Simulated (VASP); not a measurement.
Set up this calculation in VASP 6.6.1, as the native input.

| Quantity | Value |
| --- | --- |
| Task | single point |
| Functional | PBE |
| Potentials or basis | VASP PAW PBE potentials, release 64 (Si) |
| Cutoff | 500 eV |
| k mesh | 14 × 14 × 7 |
| Occupations | gaussian, width 0.2 eV |
| Spin | no spin polarisation |
| Dipole correction | no |
| Further INCAR settings | ALGO = Normal; EDIFF = 1e-06; NBANDS = 11 |

The structure of Si lies in POSCAR:

```
Si
1.0
    2.4440000000      0.0000000000      0.0000000000
   -1.2220000000      2.1165700000      0.0000000000
    0.0000000000      0.0000000000      4.1520000000
Si
2
Direct
    0.3333333333      0.6666666667      0.2500000000
    0.6666666667      0.3333333333      0.7500000000
```

These files were run (other wordings do the same):

INCAR

```
SYSTEM = Si
ALGO = Normal
EDIFF = 1E-6
ENCUT = 500
GGA = PE
GGA_COMPAT = .False.
ISIF = 2
ISMEAR = 0
LASPH = .True.
LCHARG = .True.
LELF = .True.
LREAL = .False.
LVHAR = .True.
LWAVE = .False.
NBANDS = 11
NELM = 120
PREC = Accurate
SIGMA = 0.2
```

KPOINTS

```
k-points
0
Gamma
  14 14 7
  0 0 0
```

Potentials or basis: VASP PAW PBE potentials, release 64 (Si).

The run is started by

```bash
$ cat potpaw_PBE.64/Si/POTCAR > POTCAR
$ mpirun -np 1 vasp_std > vasp.out
```

It gave:

```json
{"Pressure": "49.3 GPa", "Band gap on the k mesh": "zero (band 4 reaches 26.05 eV, above the bottom of band 5 at 11.16 eV)"}
```

It took 32 s on 1 thread of AMD EPYC 7R13, with other jobs on the host, peak memory 0.1 GiB.
